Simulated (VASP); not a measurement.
# WSe₂: G0W0 on PBE, by vacuum

WSe₂, sheet, 3 atoms in the cell. PBE, GW; PAW potentials Se_GW, W_sv_GW (PBE set).

| Vacuum (Å) | Quasiparticle gap on the mesh (eV) | Gap of the starting point on the mesh (eV) | Quasiparticle gap at the zone centre (eV) | Starting gap at the zone centre (eV) | Correction of the gap between the band edges on the mesh (eV) | Time (s) |
|---|---|---|---|---|---|---|
| 6 | 2.27 | 1.53 | 4.18 | 3.24 | 0.74 | 25 |
| 9 | 2.45 | 1.53 | 4.24 | 3.19 | 0.92 | 40 |
| 12 | 2.54 | 1.53 | 4.34 | 3.19 | 1.01 | 60 |
| 15 | 2.63 | 1.53 | 4.42 | 3.19 | 1.10 | 117 |

Limits: spin-orbit coupling is left out, which changes the gap somewhat with W; the sum over empty states is short: their number is 0.6 times that of the plane waves under the response cutoff; row 1: the cell has 6 Å of vacuum and the Coulomb term isn't truncated, so periodic images screen the sheet, and a lone sheet's gap is wider; row 2: the cell has 9 Å of vacuum and the Coulomb term isn't truncated, so periodic images screen the sheet, and a lone sheet's gap is wider; row 3: the cell has 12 Å of vacuum and the Coulomb term isn't truncated, so periodic images screen the sheet, and a lone sheet's gap is wider; row 4: the cell has 15 Å of vacuum and the Coulomb term isn't truncated, so periodic images screen the sheet, and a lone sheet's gap is wider.

## Input of the first row

INCAR.step1:
```
  PREC = Accurate
  ENCUT = 350
  ISMEAR = 0
  SIGMA = 0.05
  LASPH = T
  LREAL = F
  GGA = PE
  ALGO = Normal
  EDIFF = 1E-8
  NELM = 150
  LWAVE = T
  LCHARG = F
  KPAR = 4
```

INCAR.step2, as INCAR.step1 but for:
```
- ALGO = Normal
- NELM = 150
+ ALGO = Exact
+ NELM = 1
+ ISTART = 1
+ NBANDS = 100
+ LOPTICS = T
```

INCAR.step3:
```
  PREC = Accurate
  ENCUT = 350
  ISMEAR = 0
  SIGMA = 0.05
  LASPH = T
  LREAL = F
  GGA = PE
  ALGO = EVGW0
  NBANDS = 100
  NBANDSGW = 17
  ENCUTGW = 80
  NOMEGA = 48
  PRECFOCK = Fast
  ISTART = 1
  LWAVE = F
  LCHARG = F
  NELMGW = 1
  KPAR = 4
```

KPOINTS:
```
k-points
0
Gamma
  6 6 1
```

POSCAR:
```
WSe2
1.0
    3.3276276689      0.0000000000      0.0000000000
   -1.6638138344     -2.8818100956      0.0000000000
    0.0000000000      0.0000000000     -9.3640059313
Se W
2 1
Direct
    0.0000000000      0.0000000000      0.3203757048
    0.0000000000      0.0000000000      0.6796242952
    0.6666666667      0.3333333333      0.5000000000
```

Commands (each step's output is kept before the next begins):
```
cat potpaw_PBE.64/Se_GW/POTCAR potpaw_PBE.64/W_sv_GW/POTCAR > POTCAR
cp INCAR.step1 INCAR
mpirun -np 4 vasp_std > vasp.out
cp INCAR.step2 INCAR
mpirun -np 4 vasp_std > vasp.out
cp INCAR.step3 INCAR
mpirun -np 4 vasp_std > vasp.out
```

VASP 6.6.1 took 25 s on 4 cores (Intel Xeon 6975P-C (Granite Rapids)), a shared host.
